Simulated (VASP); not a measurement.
PbSe, 2 atoms in the cell. Symmetry: P4mm, No. 99, tetragonal system. The conventional cell has a = 3.784 Å, b = 3.784 Å, c = 3.784 Å, α = 90.00°, β = 90.00°, γ = 90.00°. Around Pb (site symmetry 4mm) lie 8 Se at 3.25 to 3.30 Å. Se (site symmetry 4mm) is surrounded by 8 Pb at 3.25 to 3.30 Å. Measurements of this composition are mostly on another form, of space group No. 225.

* Program: VASP 6.6.1
* Task: md scan
* Functional: LDA
* Potentials or basis: VASP PAW LDA potentials, release 64 (Pb_d, Se)
* Cutoff: 280 eV
* k mesh: 6 × 6 × 6
* Occupations: gaussian, width 0.03 eV
* Spin: no spin polarisation
* Mode name: optical mode at Gamma along x
* Step ang: 0.01
* Start ang: -0.04
* Mode mass amu: 57.1784
* Ladder: scan
* Ladder role: point
* Ladder axis: step (A)
* Ladder value: 0.01
* Further INCAR settings: ALGO = Normal; EDIFF = 1e-07; ISYM = 0; IBRION = 0; POTIM = 1; NSW = 9

Potentials or basis: VASP PAW LDA potentials, release 64 (Pb_d, Se).

The run is started by

```bash
$ cat potpaw_LDA.64/Pb_d/POTCAR potpaw_LDA.64/Se/POTCAR > POTCAR
$ mpirun -np 2 vasp_std > vasp.out
```

Hardware: 2 MPI ranks on Intel(R) Xeon(R) 6975P-C (Granite Rapids), with other jobs on the host.

Task: How long does it take, and how much memory?

Result: Wall time 16 s on 2 MPI ranks on Intel(R) Xeon(R) 6975P-C (Granite Rapids), on a shared host, peak memory 0.18 GiB a rank. Counts: scf iterations 50, k points 112, ion steps 9.
